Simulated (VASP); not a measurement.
# CdBr2 (R-3m) in VASP: a series of runs

CdBr2 is run at these levels: PBEsol; tasks: single point.

All numbers are computed with VASP 6.6.1; they aren't measurements. Logs are shortened: lines on timing, memory, paths and dates and some standing lists are left out, and cuts for length are marked.

## 1. The cell of the first run

Symmetry: R-3m, No. 166, trigonal system. The conventional cell has a = 4.009 Å, b = 4.009 Å, c = 18.670 Å, α = 90.00°, β = 90.00°, γ = 120.00°. Within 3.7 Å of Cd (site symmetry -3m) lie 6 Br at 2.79 Å. Br (site symmetry 3m) has 3 Cd at 2.79 Å within 3.7 Å.

## 2. Single point, PBEsol (strain +0.015 along x and y, +0.000 along z)

INCAR

```
PREC = Accurate ; ENCUT = 520
EDIFF = 1E-6 ; ISMEAR = 0
SIGMA = 0.05 ; LREAL = F
LASPH = T ; NELM = 80
ALGO = Normal ; ISIF = 2
LWAVE = F ; LCHARG = F
GGA = PS ; NBANDS = 20
```

KPOINTS

```
Automatic mesh
0
Gamma
  6 6 6
```

POSCAR

```
CdBr2
1.0
    2.0046249242      1.1573707396      6.2233300000
   -2.0046249242      1.1573707396      6.2233300000
    0.0000000000     -2.3147414792      6.2233300000
Cd Br
1 2
Direct
    0.0000000000      0.0000000000      0.0000000000
    0.2500000000      0.2500000000      0.2500000000
    0.7500000000      0.7500000000      0.7500000000
```

Potentials or basis: VASP PAW PBE potentials, release 64 (Cd, Br).

Launch:

```bash
cat potpaw_PBE.64/Cd/POTCAR potpaw_PBE.64/Br/POTCAR > POTCAR
mpirun -np 1 vasp_std > vasp.out
```

OUTCAR:

```text
PREC = Accurate
   ENCUT = 520
   EDIFF = 1E-6
   ISMEAR = 0
   LREAL = F
   LASPH = T
   NELM = 80
   ISIF = 2
   GGA = PS

 ion  position               nearest neighbor table
   1  0.000  0.000  0.000-   3 2.79   2 2.79   3 2.79   3 2.79   2 2.79   2 2.79
   2  0.250  0.250  0.250-   1 2.79   1 2.79   1 2.79
   3  0.750  0.750  0.750-   1 2.79   1 2.79   1 2.79

  LATTYP: Found a trigonal (rhomboedric) cell.
 ALAT       =     6.6398693063
 COS(alpha) =     0.8177039809

  Lattice vectors:

 A1 = (   2.0046249242,   1.1573707396,   6.2233300000)
 A2 = (  -2.0046249242,   1.1573707396,   6.2233300000)
 A3 = (   0.0000000000,  -2.3147414792,   6.2233300000)

Analysis of symmetry for initial positions (statically):
=====================================================================
 Subroutine PRICEL returns:
 Original cell was already a primitive cell.

 Routine SETGRP: Setting up the symmetry group for a
 trigonal (rhombohedral) supercell.

 Subroutine GETGRP returns: Found 12 space group operations
 (whereof 12 operations were pure point group operations)
 out of a pool of 12 trial point group operations.

The static configuration has the point symmetry D_3d.

Analysis of symmetry for dynamics (positions and initial velocities):
=====================================================================
 Subroutine PRICEL returns:
 Original cell was already a primitive cell.

 Routine SETGRP: Setting up the symmetry group for a
 trigonal (rhombohedral) supercell.

 Subroutine GETGRP returns: Found 12 space group operations
 (whereof 12 operations were pure point group operations)
 out of a pool of 12 trial point group operations.

The dynamic configuration has the point symmetry D_3d.

 Subroutine INISYM returns: Found 12 space group operations
 (whereof 12 operations are pure point group operations),
 and found     1 'primitive' translations

----------------------------------------------------------------------------------------

                                     Primitive cell

  volume of cell :      86.6323

  direct lattice vectors                    reciprocal lattice vectors
[... 81 lines left out ...]
   ISTART =      0    job   : 0-new  1-cont  2-samecut
   ICHARG =      2    charge: 1-file 2-atom 10-const
   ISPIN  =      1    spin polarized calculation?
   LNONCOLLINEAR =      F non collinear calculations
   LSORBIT =      F    spin-orbit coupling
   LASPH  =      T    aspherical Exc in radial PAW
   ENCUT  =  520.0 eV  38.22 Ry    6.18 a.u.  12.35 12.35 12.35*2*pi/ulx,y,z
   NELM   =     80;   NELMIN=  2; NELMDL= -5     # of ELM steps
   EDIFF  = 0.1E-05   stopping-criterion for ELM
   LREAL  =      F    real-space projection
   EDIFFG = 0.1E-04   stopping-criterion for IOM
   NSW    =      0    number of steps for IOM
   IBRION =     -1    ionic relax: 0-MD 1-quasi-New 2-CG
   NFREE  =      0    steps in history (QN), initial steepest desc. (CG)
   ISIF   =      2    stress and relaxation
   ISYM   =      2    0-nonsym 1-usesym 2-fastsym
   POTIM  = 0.5000    time-step for ionic-motion
   TEBEG  =    0.0;   TEEND  =   0.0 temperature during run
   PSTRESS=    0.0 pullay stress
   NELECT =      26.0000    total number of electrons
   NUPDOWN=      -1.0000    fix difference up-down
   EMIN   =  10.00;   EMAX   =-10.00  energy-range for DOS
   EFERMI =   0.00;   METHOD = LEGACY
   ISMEAR =     0;   SIGMA  =   0.05  broadening in eV -4-tet -1-fermi 0-gaus
   EFERMI_NEDOS =   21; number of points for ismear=-14 and -15
   IALGO  =     38    algorithm
   IMIX   =      4    mixing-type and parameters
     AMIX     =   0.40;   BMIX     =  1.00
     AMIX_MAG =   1.60;   BMIX_MAG =  1.00
  volume/ion in A,a.u.               =      28.88       194.87
  Fermi-wavevector in a.u.,A,eV,Ry     =   1.096073  2.071277 16.345705  1.201375
  Thomas-Fermi vector in A             =   2.232408
   LORBIT       =      0    0 simple, 1 ext, 2 COOP (PROOUT), +10 PAW based schemes
   GGA     = PS    functional components
   LHFCALC =     F    Hartree Fock is set to
   AEXX    =    0.0000 exact exchange contribution
   IVDW    =     0    specifies the selected vdW correction
   LEPSILON=     F    determine dielectric tensor
   LRPA    =     F    only Hartree local field effects (RPA)
 non-spin polarized calculation
 Gauss-broadening in eV      SIGMA  =   0.05
  energy-cutoff  :      520.00
  volume of cell :       86.63
 maximum number of plane-waves:      2363
 NGX is ok and might be reduce to    50
   NGX = 25   NGY = 25   NGZ = 25

 number of electron      26.0000002 magnetization

 Free energy of the ion-electron system (eV)
  ---------------------------------------------------
  ext. energy  EPLUGINS =         0.00000000
  ---------------------------------------------------
  free energy    TOTEN  =        -7.44028367 eV

  energy without entropy =       -7.44028367  energy(sigma->0) =       -7.44028367

 E-fermi :   0.0013     XC(G=0):  -8.9194

 val. band max:       -0.2312268396   @ k =  -0.1667   0.1667   0.0000
 cond. band min:       2.3620580261   @ k =   0.0000   0.0000   0.0000
 fundamental gap:      2.5932848657
 Fermi energy:         0.0013027801

 k-point     1 :       0.0000    0.0000    0.0000
  band No.  band energies     occupation
      1     -14.1144      2.00000
      2     -13.4818      2.00000
      3      -7.2321      2.00000
      4      -7.2321      2.00000
      5      -7.1010      2.00000
      6      -6.9263      2.00000
[... 541 lines left out ...]
     19       9.7263      0.00000
     20      11.0576      0.00000

 [... further k-points ...]

------------------------ aborting loop because EDIFF is reached ----------------------------------------

  FORCE on cell =-STRESS in cart. coord.  units (eV):
  Direction    XX          YY          ZZ          XY          YZ          ZX
  --------------------------------------------------------------------------------------
  -------------------------------------------------------------------------------------
  Total       -0.3557581     -0.3557581     -0.0750898      0.0000000      0.0000000      0.0000000
  in kB       -6.5793907     -6.5793907     -1.3887104      0.0000000      0.0000000      0.0000000
  external PRESSURE =      -4.8491639 kB  Pullay stress =       0.0000000 kB

 VOLUME and BASIS-vectors are now :
 -----------------------------------------------------------------------------
  energy-cutoff  :      520.00
  volume of cell :       86.63
      direct lattice vectors                 reciprocal lattice vectors
     2.004624924  1.157370740  6.223330000     0.249423218  0.144004562  0.053561893
    -2.004624924  1.157370740  6.223330000    -0.249423218  0.144004562  0.053561893
     0.000000000 -2.314741479  6.223330000     0.000000000 -0.288009124  0.053561893

 POSITION                                       TOTAL-FORCE (eV/Angst)
 -----------------------------------------------------------------------------------
      0.00000      0.00000      0.00000         0.000000      0.000000     -0.000000
      0.00000      0.00000      4.66750         0.000000     -0.000000      0.131567
      0.00000      0.00000     14.00249         0.000000     -0.000000     -0.131567
 -----------------------------------------------------------------------------------
    total drift:                               -0.000000     -0.000000     -0.000000

  FREE ENERGIE OF THE ION-ELECTRON SYSTEM (eV)
  ---------------------------------------------------
  free  energy   TOTEN  =        -7.4402836737 eV

  energy  without entropy=       -7.4402836737  energy(sigma->0) =       -7.44028367
```

stdout:

```text
POSCAR found type information on POSCAR CdBr
 POSCAR found :  2 types and       3 ions
 scaLAPACK will be used
 -----------------------------------------------------------------------------
|                                                                             |
|                                                                             |
|     You enforced a specific xc type in the INCAR file but a different       |
|     I HOPE YOU KNOW WHAT YOU ARE DOING!                                     |
|                                                                             |
 -----------------------------------------------------------------------------

 LDA part: xc-table for (Slater+PW92), standard interpolation
 POSCAR, INCAR and KPOINTS ok, starting setup
 FFT: planning ... GRIDC
 FFT: planning ... GRID_SOFT
 FFT: planning ... GRID
 WAVECAR not read
 entering main loop
```

Run time: 88 s. Hardware: 1 thread of AMD EPYC 7R13 (Zen 3), shared host; peak memory 0.32 GiB.

What came out:

| Quantity | Value |
| --- | --- |
| Free energy | -7.4403 eV |
| Pressure | -0.5 GPa |
| Largest force | 0.132 eV/Å |
| Band gap on the k mesh | 2.59 eV (least direct gap 2.76 eV) |

Forces in eV/Å, atoms in the order of the input:
```
Cd   0.000  0.000  0.000
Br   0.000  0.000  0.132
Br   0.000  0.000 -0.132
```

Stress tensor (GPa, compression positive):
```
-0.66  0.00  0.00
 0.00 -0.66  0.00
 0.00  0.00 -0.14
```

Levels at points of the mesh, in eV from the valence-band top:
| k point | band 10 | band 11 | band 12 | band 13 | band 14 | band 15 | band 16 | band 17 |
| --- | --- | --- | --- | --- | --- | --- | --- | --- |
| (0.00, 0.00, 0.00) | -0.51 | -0.24 | -0.24 | -0.17 | 2.59 | 5.10 | 7.76 | 7.76 |
| (0.50, 0.00, 0.00) | -1.70 | -1.41 | -0.86 | -0.44 | 3.94 | 6.28 | 8.05 | 8.59 |
| (0.50, 0.50, 0.00) | -1.62 | -1.28 | -0.13 | -0.04 | 3.26 | 5.48 | 7.52 | 8.15 |
| (0.50, 0.50, 0.50) | -0.66 | -0.66 | -0.10 | -0.10 | 3.93 | 5.14 | 8.02 | 8.02 |

Caveat: the cell differs from its parent crystal (strain +0.015 along x and y, +0.000 along z); the PAW data sets were made with another functional, which shifts forces and pressure a little. A k mesh can miss the band edges.

(Continued in part 2 of 2.)
